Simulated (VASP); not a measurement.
# CoSi with r2SCAN: from relaxation to properties, part 5 of 7

Wanted: the relaxed cell of CoSi and its properties. The start is a cell from a database of measured crystal structures.

VASP 6.6.1; r2SCAN, spin-polarised from a ferromagnetic start; plane waves and PAW (Co, Si).

Still holding for the runs below: The k-mesh is coarse for a metal.

So far. Step 5 (Bands along the symmetry lines (r2SCAN)): Of the bands kept, 2 cross the Fermi level on this path. Step 6 (Density of states (r2SCAN)): The finer mesh and the other smearing move the Fermi level by -0.03 eV from the 5×5×5 run, a small shift, which tests the Fermi level alone. Of the states within 0.3 eV of the Fermi level, the largest shares in the PAW spheres are Co d 85 %. The rest lies in smaller channels or between the spheres.

The database entry behind the starting cell differs from later determinations by our own check (0.1 to 0.3 % short, probably kX units), so it need not match the best structure at ambient conditions.

## Step 7: Field gradients at the nuclei (r2SCAN)

Field gradients probe how far the charge around each nucleus departs from cubic symmetry; LASPH keeps the non-spherical terms inside the spheres.

INCAR

```
SYSTEM = CoSi
PREC = Accurate
ENCUT = 400
EDIFF = 1E-07
NELM = 100
ISMEAR = 0
SIGMA = 0.05
LREAL = .FALSE.
ALGO = Normal
METAGGA = R2SCAN
LASPH = .TRUE.
NBANDS = 43
ISPIN = 2
MAGMOM = 2 2 2 2 0 0 0 0
LMAXMIX = 4
LORBIT = 11
LWAVE = .FALSE.
LCHARG = .FALSE.
KPAR = 4
LEFG = .TRUE.
```

POSCAR

```
CoSi
1.0
    4.3819223928      0.0000000000      0.0000000000
    0.0000000000      4.3819223928      0.0000000000
    0.0000000000      0.0000000000      4.3819223928
Co Si
4 4
Direct
    0.1457834734      0.1457834734      0.1457834734
    0.3542165266      0.8542165266      0.6457834734
    0.6457834734      0.3542165266      0.8542165266
    0.8542165266      0.6457834734      0.3542165266
    0.8436127165      0.8436127165      0.8436127165
    0.6563872835      0.1563872835      0.3436127165
    0.3436127165      0.6563872835      0.1563872835
    0.1563872835      0.3436127165      0.6563872835
```

KPOINTS

```
Automatic mesh
0
Gamma
5 5 5
0 0 0
```

The projector-augmented-wave data sets are Co and Si (PBE family, release 64).

Started as:

```bash
$ mpirun -np 4 vasp_std
```

What it wrote:

```text
[... set-up lines as in an earlier step ...]
 entering main loop
       N       E                     dE             d eps       ncg     rms          rms(c)
[... 14 cycles as in an earlier step ...]
DAV:  15    -0.919608539974E+02   -0.96466E-05   -0.75511E-06  2389   0.222E-02    0.849E-03
DAV:  16    -0.919608556468E+02   -0.16495E-05   -0.13012E-06  2637   0.883E-03    0.303E-03
DAV:  17    -0.919608559040E+02   -0.25713E-06   -0.13832E-07  1207   0.312E-03    0.155E-03
DAV:  18    -0.919608560074E+02   -0.10345E-06   -0.46700E-08  1090   0.138E-03    0.464E-04
DAV:  19    -0.919608559979E+02    0.94851E-08   -0.11692E-08  1087   0.792E-04
ion   1
     0.0000000     0.0967649     0.0967649     0.0000000     0.0967649    -0.0000000
     0.0000452     0.0967649     0.0967649     0.0000000     0.0967649    -0.0000000
     0.0000623     0.0967649     0.0967649     0.0000000     0.0967649    -0.0000000
     0.0000858     0.0967649     0.0967649     0.0000000     0.0967649    -0.0000000
     0.0001181     0.0967649     0.0967649     0.0000000     0.0967649    -0.0000000

     0.0000000     3.4000168     3.4000168     0.0000000     3.4000168    -0.0000000
     0.0000452     3.3999363     3.3999363     0.0000000     3.3999363    -0.0000000
     0.0000623     3.3998930     3.3998930     0.0000000     3.3998930    -0.0000000
     0.0000858     3.3998239     3.3998239     0.0000000     3.3998239    -0.0000000
     0.0001181     3.3997145     3.3997145     0.0000000     3.3997145    -0.0000000

ion   2
     0.0000000     0.0967649    -0.0967649     0.0000000    -0.0967649     0.0000000
     0.0000452     0.0967649    -0.0967649     0.0000000    -0.0967649     0.0000000
     0.0000623     0.0967649    -0.0967649     0.0000000    -0.0967649     0.0000000
     0.0000858     0.0967649    -0.0967649     0.0000000    -0.0967649     0.0000000
     0.0001181     0.0967649    -0.0967649     0.0000000    -0.0967649     0.0000000

     0.0000000     3.4000168    -3.4000168     0.0000000    -3.4000168     0.0000000
     0.0000452     3.3999363    -3.3999363     0.0000000    -3.3999363     0.0000000
     0.0000623     3.3998930    -3.3998930     0.0000000    -3.3998930     0.0000000
     0.0000858     3.3998239    -3.3998239     0.0000000    -3.3998239     0.0000000
     0.0001181     3.3997145    -3.3997145     0.0000000    -3.3997145     0.0000000

ion   3
     0.0000000    -0.0967649     0.0967649     0.0000000    -0.0967649     0.0000000
     0.0000452    -0.0967649     0.0967649     0.0000000    -0.0967649     0.0000000
     0.0000623    -0.0967649     0.0967649     0.0000000    -0.0967649     0.0000000
     0.0000858    -0.0967649     0.0967649     0.0000000    -0.0967649     0.0000000
     0.0001181    -0.0967649     0.0967649     0.0000000    -0.0967649     0.0000000

     0.0000000    -3.4000168     3.4000168     0.0000000    -3.4000168     0.0000000
     0.0000452    -3.3999363     3.3999363     0.0000000    -3.3999363     0.0000000
     0.0000623    -3.3998930     3.3998930     0.0000000    -3.3998930     0.0000000
     0.0000858    -3.3998239     3.3998239     0.0000000    -3.3998239     0.0000000
     0.0001181    -3.3997145     3.3997145     0.0000000    -3.3997145     0.0000000

ion   4
     0.0000000    -0.0967649    -0.0967649     0.0000000     0.0967649    -0.0000000
     0.0000452    -0.0967649    -0.0967649     0.0000000     0.0967649    -0.0000000
     0.0000623    -0.0967649    -0.0967649     0.0000000     0.0967649    -0.0000000
     0.0000858    -0.0967649    -0.0967649     0.0000000     0.0967649    -0.0000000
     0.0001181    -0.0967649    -0.0967649     0.0000000     0.0967649    -0.0000000

     0.0000000    -3.4000168    -3.4000168     0.0000000     3.4000168    -0.0000000
     0.0000452    -3.3999363    -3.3999363     0.0000000     3.3999363    -0.0000000
     0.0000623    -3.3998930    -3.3998930     0.0000000     3.3998930    -0.0000000
     0.0000858    -3.3998239    -3.3998239     0.0000000     3.3998239    -0.0000000
     0.0001181    -3.3997145    -3.3997145     0.0000000     3.3997145    -0.0000000

ion   5
     0.0000000     0.9831759     0.9831759     0.0000000     0.9831759     0.0000000
     0.0000353     0.9831759     0.9831759     0.0000000     0.9831759     0.0000000
     0.0000487     0.9831759     0.9831759     0.0000000     0.9831759     0.0000000
     0.0000670     0.9831759     0.9831759     0.0000000     0.9831759     0.0000000
     0.0000923     0.9831759     0.9831759     0.0000000     0.9831759     0.0000000

     0.0000000    11.1433520    11.1433520     0.0000000    11.1433520     0.0000000
     0.0000353    11.1433332    11.1433332     0.0000000    11.1433332     0.0000000
     0.0000487    11.1433216    11.1433216     0.0000000    11.1433216     0.0000000
     0.0000670    11.1433023    11.1433023     0.0000000    11.1433023     0.0000000
     0.0000923    11.1432703    11.1432703     0.0000000    11.1432703     0.0000000

ion   6
     0.0000000     0.9831759    -0.9831759     0.0000000    -0.9831759    -0.0000000
     0.0000353     0.9831759    -0.9831759     0.0000000    -0.9831759    -0.0000000
     0.0000487     0.9831759    -0.9831759     0.0000000    -0.9831759    -0.0000000
     0.0000670     0.9831759    -0.9831759     0.0000000    -0.9831759    -0.0000000
     0.0000923     0.9831759    -0.9831759     0.0000000    -0.9831759    -0.0000000

     0.0000000    11.1433520   -11.1433520     0.0000000   -11.1433520    -0.0000000
     0.0000353    11.1433332   -11.1433332     0.0000000   -11.1433332    -0.0000000
     0.0000487    11.1433216   -11.1433216     0.0000000   -11.1433216    -0.0000000
     0.0000670    11.1433023   -11.1433023     0.0000000   -11.1433023    -0.0000000
     0.0000923    11.1432703   -11.1432703     0.0000000   -11.1432703    -0.0000000

ion   7
     0.0000000    -0.9831759     0.9831759    -0.0000000    -0.9831759     0.0000000
     0.0000353    -0.9831759     0.9831759    -0.0000000    -0.9831759     0.0000000
     0.0000487    -0.9831759     0.9831759    -0.0000000    -0.9831759     0.0000000
     0.0000670    -0.9831759     0.9831759    -0.0000000    -0.9831759     0.0000000
     0.0000923    -0.9831759     0.9831759    -0.0000000    -0.9831759     0.0000000

     0.0000000   -11.1433520    11.1433520    -0.0000000   -11.1433520     0.0000000
     0.0000353   -11.1433332    11.1433332    -0.0000000   -11.1433332     0.0000000
     0.0000487   -11.1433216    11.1433216    -0.0000000   -11.1433216     0.0000000
     0.0000670   -11.1433023    11.1433023    -0.0000000   -11.1433023     0.0000000
     0.0000923   -11.1432703    11.1432703    -0.0000000   -11.1432703     0.0000000

ion   8
     0.0000000    -0.9831759    -0.9831759    -0.0000000     0.9831759     0.0000000
     0.0000353    -0.9831759    -0.9831759    -0.0000000     0.9831759     0.0000000
     0.0000487    -0.9831759    -0.9831759    -0.0000000     0.9831759     0.0000000
     0.0000670    -0.9831759    -0.9831759    -0.0000000     0.9831759     0.0000000
     0.0000923    -0.9831759    -0.9831759    -0.0000000     0.9831759     0.0000000

     0.0000000   -11.1433520   -11.1433520    -0.0000000    11.1433520     0.0000000
     0.0000353   -11.1433332   -11.1433332    -0.0000000    11.1433332     0.0000000
     0.0000487   -11.1433216   -11.1433216    -0.0000000    11.1433216     0.0000000
     0.0000670   -11.1433023   -11.1433023    -0.0000000    11.1433023     0.0000000
     0.0000923   -11.1432703   -11.1432703    -0.0000000    11.1432703     0.0000000

   1 F= -.91960856E+02 E0= -.91960421E+02  d E =-.869329E-03  mag=    -0.0000
```

Wall time 84 s (4 MPI ranks of Intel Xeon Platinum 8375C at 2.90GHz (Ice Lake), shared host); peak memory 0.85 GiB.

OUTCAR, selected parts (step 7):

```text
   NELECT =      52.0000    total number of electrons

 E-fermi :  12.5543

 spin component 1
 k-point     1 :       0.0000    0.0000    0.0000
  band No.  band energies     occupation
    ...
     23      11.6660      1.00000
     24      11.6660      1.00000
     25      12.5417      0.63995
     26      12.5417      0.63995
     27      12.5417      0.63995
     28      15.4083      0.00000
     29      15.4083      0.00000
     30      15.4083      0.00000
     31      15.6884      0.00000
     32      15.6884      0.00000
    ...

 k-point     2 :       0.2000    0.0000    0.0000
  band No.  band energies     occupation
    ...
     22      11.5933      1.00000
     23      11.6822      1.00000
     24      11.7927      1.00000
     25      12.2412      1.00000
     26      12.4209      0.99992
     27      13.1474      0.00000
     28      14.6007      0.00000
     29      14.6232      0.00000
     30      14.8642      0.00000
     31      15.2013      0.00000
    ...

  Total       -0.0291241     -0.0291241     -0.0291241      0.0000000      0.0000000      0.0000000
  in kB       -0.5545858     -0.5545858     -0.5545858      0.0000000      0.0000000      0.0000000
  external PRESSURE =      -0.5545858 kB  Pullay stress =       0.0000000 kB

 POSITION                                       TOTAL-FORCE (eV/Angst)
 -----------------------------------------------------------------------------------
      0.63881      0.63881      0.63881         0.000212      0.000212      0.000212
      1.55215      3.74311      2.82977        -0.000212     -0.000212      0.000212
      2.82977      1.55215      3.74311         0.000212     -0.000212     -0.000212
      3.74311      2.82977      1.55215        -0.000212      0.000212     -0.000212
      3.69665      3.69665      3.69665         0.004867      0.004867      0.004867
      2.87624      0.68528      1.50568        -0.004867     -0.004867      0.004867
      1.50568      2.87624      0.68528         0.004867     -0.004867     -0.004867
      0.68528      1.50568      2.87624        -0.004867      0.004867     -0.004867
 -----------------------------------------------------------------------------------
    total drift:                                0.000000      0.000000      0.000000

  FREE ENERGIE OF THE ION-ELECTRON SYSTEM (eV)
  ---------------------------------------------------
  free  energy   TOTEN  =       -91.9608559979 eV

  energy  without entropy=      -91.9599866691  energy(sigma->0) =      -91.96042133

 Electric field gradients after diagonalization (V/A^2)
 (convention: |V_zz| > |V_xx| > |V_yy|)
----------------------------------------------------------------------
 ion       V_xx      V_yy      V_zz     asymmetry (V_yy - V_xx)/ V_zz
----------------------------------------------------------------------
   1       3.058     3.058    -6.115       0.000
   2       3.058     3.058    -6.115       0.000
   3       3.058     3.058    -6.115       0.000
   4       3.058     3.058    -6.115       0.000
   5      12.331    12.331   -24.661       0.000
   6      12.331    12.331   -24.661       0.000
   7      12.331    12.331   -24.661       0.000
   8      12.331    12.331   -24.661       0.000
----------------------------------------------------------------------

 magnetization (x)
# of ion       s       p       d       tot
------------------------------------------
    1        0.000  -0.000  -0.000  -0.000
    2        0.000  -0.000  -0.000  -0.000
    3        0.000  -0.000  -0.000  -0.000
    4        0.000  -0.000  -0.000  -0.000
    5        0.000   0.000   0.000   0.000
    6        0.000   0.000   0.000   0.000
    7        0.000   0.000   0.000   0.000
    8        0.000   0.000   0.000   0.000
--------------------------------------------------
tot          0.000   0.000  -0.000  -0.000

[... 13 parts as in an earlier step ...]

[... 7 further parts left out ...]
```

This step gave:

```
electronic steps     : 19
bands                : 43
irreducible k points : 11
Fermi energy         : 12.55 eV
pressure             : -0.05546 GPa
```

Electric field gradients, by row:

| atom | Vxx (V/Å²) | Vyy (V/Å²) | Vzz (V/Å²) | asymmetry |
| --- | --- | --- | --- | --- |
| Co1 | 3.058 | 3.058 | -6.115 | 0 |
| Co2 | 3.058 | 3.058 | -6.115 | 0 |
| Co3 | 3.058 | 3.058 | -6.115 | 0 |
| Co4 | 3.058 | 3.058 | -6.115 | 0 |
| Si5 | 12.33 | 12.33 | -24.66 | 0 |
| Si6 | 12.33 | 12.33 | -24.66 | 0 |
| Si7 | 12.33 | 12.33 | -24.66 | 0 |
| Si8 | 12.33 | 12.33 | -24.66 | 0 |

The largest gradient, -24.66 V/Å², sits on Si5 and like sites; the stable nuclei of Si have no quadrupole moment in their ground state, so NMR and NQR don't see it.

## Step 8: Volume scan with r2SCAN

An equation of state needs energies on both sides of the minimum, all on one mesh and cutoff.

Edit INCAR of step 7 so:

```diff
@@ -3,3 +3,3 @@
 ENCUT = 400
-EDIFF = 1E-07
+EDIFF = 1E-06
 NELM = 100
@@ -19,2 +19,2 @@
 KPAR = 4
-LEFG = .TRUE.
+ISIF = 2
```

Edit POSCAR of step 7 so:

```diff
@@ -2,5 +2,5 @@
 1.0
-    4.3819223928      0.0000000000      0.0000000000
-    0.0000000000      4.3819223928      0.0000000000
-    0.0000000000      0.0000000000      4.3819223928
+    4.2924703055      0.0000000000      0.0000000000
+    0.0000000000      4.2924703055      0.0000000000
+    0.0000000000      0.0000000000      4.2924703055
 Co Si
```

KPOINTS is that of step 7.

Started as:

```bash
$ mpirun -np 4 vasp_std
```

What it wrote:

```text
[... set-up lines as in an earlier step ...]
 entering main loop
       N       E                     dE             d eps       ncg     rms          rms(c)
DAV:   1     0.294784107684E+03    0.29478E+03   -0.18160E+04  1892   0.120E+03
DAV:   2    -0.723775003889E+02   -0.36716E+03   -0.34030E+03  1892   0.301E+02
DAV:   3    -0.101656590411E+03   -0.29279E+02   -0.27387E+02  2090   0.101E+02
DAV:   4    -0.102514146046E+03   -0.85756E+00   -0.85122E+00  2269   0.170E+01
DAV:   5    -0.102543710579E+03   -0.29565E-01   -0.29552E-01  2477   0.280E+00    0.364E+01
DAV:   6    -0.102108205331E+03    0.43551E+00   -0.72747E+01  2200   0.126E+02    0.280E+01
DAV:   7    -0.913306384704E+02    0.10778E+02   -0.30564E+01  2202   0.845E+01    0.956E+00
DAV:   8    -0.917811510565E+02   -0.45051E+00   -0.25323E+00  2664   0.987E+00    0.503E+00
DAV:   9    -0.916734943990E+02    0.10766E+00   -0.27650E-01  2311   0.645E+00    0.213E+00
DAV:  10    -0.916781460283E+02   -0.46516E-02   -0.53361E-02  2696   0.233E+00    0.712E-01
DAV:  11    -0.916782661850E+02   -0.12016E-03   -0.58580E-03  2872   0.858E-01    0.335E-01
DAV:  12    -0.916789265112E+02   -0.66033E-03   -0.13674E-03  2556   0.469E-01    0.181E-01
DAV:  13    -0.916789113393E+02    0.15172E-04   -0.45835E-04  2738   0.226E-01    0.747E-02
DAV:  14    -0.916789823964E+02   -0.71057E-04   -0.12093E-04  2271   0.130E-01    0.298E-02
DAV:  15    -0.916789843353E+02   -0.19389E-05   -0.93610E-06  2685   0.325E-02    0.969E-03
DAV:  16    -0.916789848737E+02   -0.53838E-06   -0.14978E-06  1105   0.115E-02
   1 F= -.91678985E+02 E0= -.91678604E+02  d E =-.761412E-03  mag=    -0.0001
```

The job ended after 59 s (4 MPI ranks; peak memory 0.79 GiB; 3.8 min of CPU time).

OUTCAR, selected parts (step 8):

```text
   ENCUT  =  400.0 eV  29.40 Ry    5.42 a.u.   7.00  7.00  7.00*2*pi/ulx,y,z

   NELECT =      52.0000    total number of electrons

 E-fermi :  13.5737

 spin component 1
 k-point     1 :       0.0000    0.0000    0.0000
  band No.  band energies     occupation
    ...
     23      12.5957      1.00000
     24      12.5957      1.00000
     25      13.5605      0.64511
     26      13.5605      0.64511
     27      13.5605      0.64511
     28      16.7195      0.00000
     29      16.7195      0.00000
     30      16.7195      0.00000
     31      16.9143      0.00000
     32      16.9143      0.00000
    ...

 k-point     2 :       0.2000    0.0000    0.0000
  band No.  band energies     occupation
    ...
     22      12.5141      1.00000
     23      12.6131      1.00000
     24      12.7327      1.00000
     25      13.2254      1.00000
     26      13.4274      0.99998
     27      14.2037      0.00000
     28      15.8078      0.00000
     29      15.8721      0.00000
     30      16.1153      0.00000
     31      16.4628      0.00000
    ...

  Total        8.8520846      8.8520846      8.8520846      0.0000000     -0.0000000      0.0000000
  in kB      179.3222740    179.3222740    179.3222740      0.0000000     -0.0000000      0.0000000
  external PRESSURE =     179.3222740 kB  Pullay stress =       0.0000000 kB

 POSITION                                       TOTAL-FORCE (eV/Angst)
 -----------------------------------------------------------------------------------
      0.62577      0.62577      0.62577         0.086732      0.086732      0.086732
      1.52046      3.66670      2.77201        -0.086732     -0.086732      0.086732
      2.77201      1.52046      3.66670         0.086732     -0.086732     -0.086732
      3.66670      2.77201      1.52046        -0.086732      0.086732     -0.086732
      3.62118      3.62118      3.62118         0.054282      0.054282      0.054282
      2.81752      0.67129      1.47495        -0.054282     -0.054282      0.054282
      1.47495      2.81752      0.67129         0.054282     -0.054282     -0.054282
      0.67129      1.47495      2.81752        -0.054282      0.054282     -0.054282
 -----------------------------------------------------------------------------------
    total drift:                                0.000000      0.000000      0.000000

  FREE ENERGIE OF THE ION-ELECTRON SYSTEM (eV)
  ---------------------------------------------------
  free  energy   TOTEN  =       -91.6789848737 eV

  energy  without entropy=      -91.6782234617  energy(sigma->0) =      -91.67860417

[... 5 parts as in an earlier step ...]

[... 17 further parts left out ...]
```

The scan keeps the cell's shape and the fractional positions fixed.

This step gave:

| Item | Value |
| --- | --- |
| electronic steps | 16 |
| free energy (TOTEN) | -91.6790 eV |
| energy at zero smearing | -91.6786 eV |
| Fermi energy | 13.57 eV |
| pressure | 17.93 GPa |

Force by atom:

| atom | x (eV/Å) | y (eV/Å) | z (eV/Å) | size |
| --- | --- | --- | --- | --- |
| Co1 | 0.087 | 0.087 | 0.087 | 0.150 |
| Co2 | -0.087 | -0.087 | 0.087 | 0.150 |
| Co3 | 0.087 | -0.087 | -0.087 | 0.150 |
| Co4 | -0.087 | 0.087 | -0.087 | 0.150 |
| Si5 | 0.054 | 0.054 | 0.054 | 0.094 |
| Si6 | -0.054 | -0.054 | 0.054 | 0.094 |
| Si7 | 0.054 | -0.054 | -0.054 | 0.094 |
| Si8 | -0.054 | 0.054 | -0.054 | 0.094 |

The pressure here is 17.93 GPa.

(Part 5 of 7 ends here.)

[Lines on the potential files, build, host, timing and source positions are cut from VASP's logs without a mark.]

[Logs are printed without paths, hosts, clocks, repeated set-up lines and the standing remarks that a program may print on its own settings, such as how far it seeks lower states.]

[Hosts, paths, dates, database ids (printed as entryN), source tags and the programs' standing remarks are cut or masked in the printed files.]

[A measured line is paired with the nearest computed mode of its activity, which favours agreement.]

[In band tables of VASP the shares of atoms and orbitals are scaled to a sum of 1 inside the atoms' spheres.]
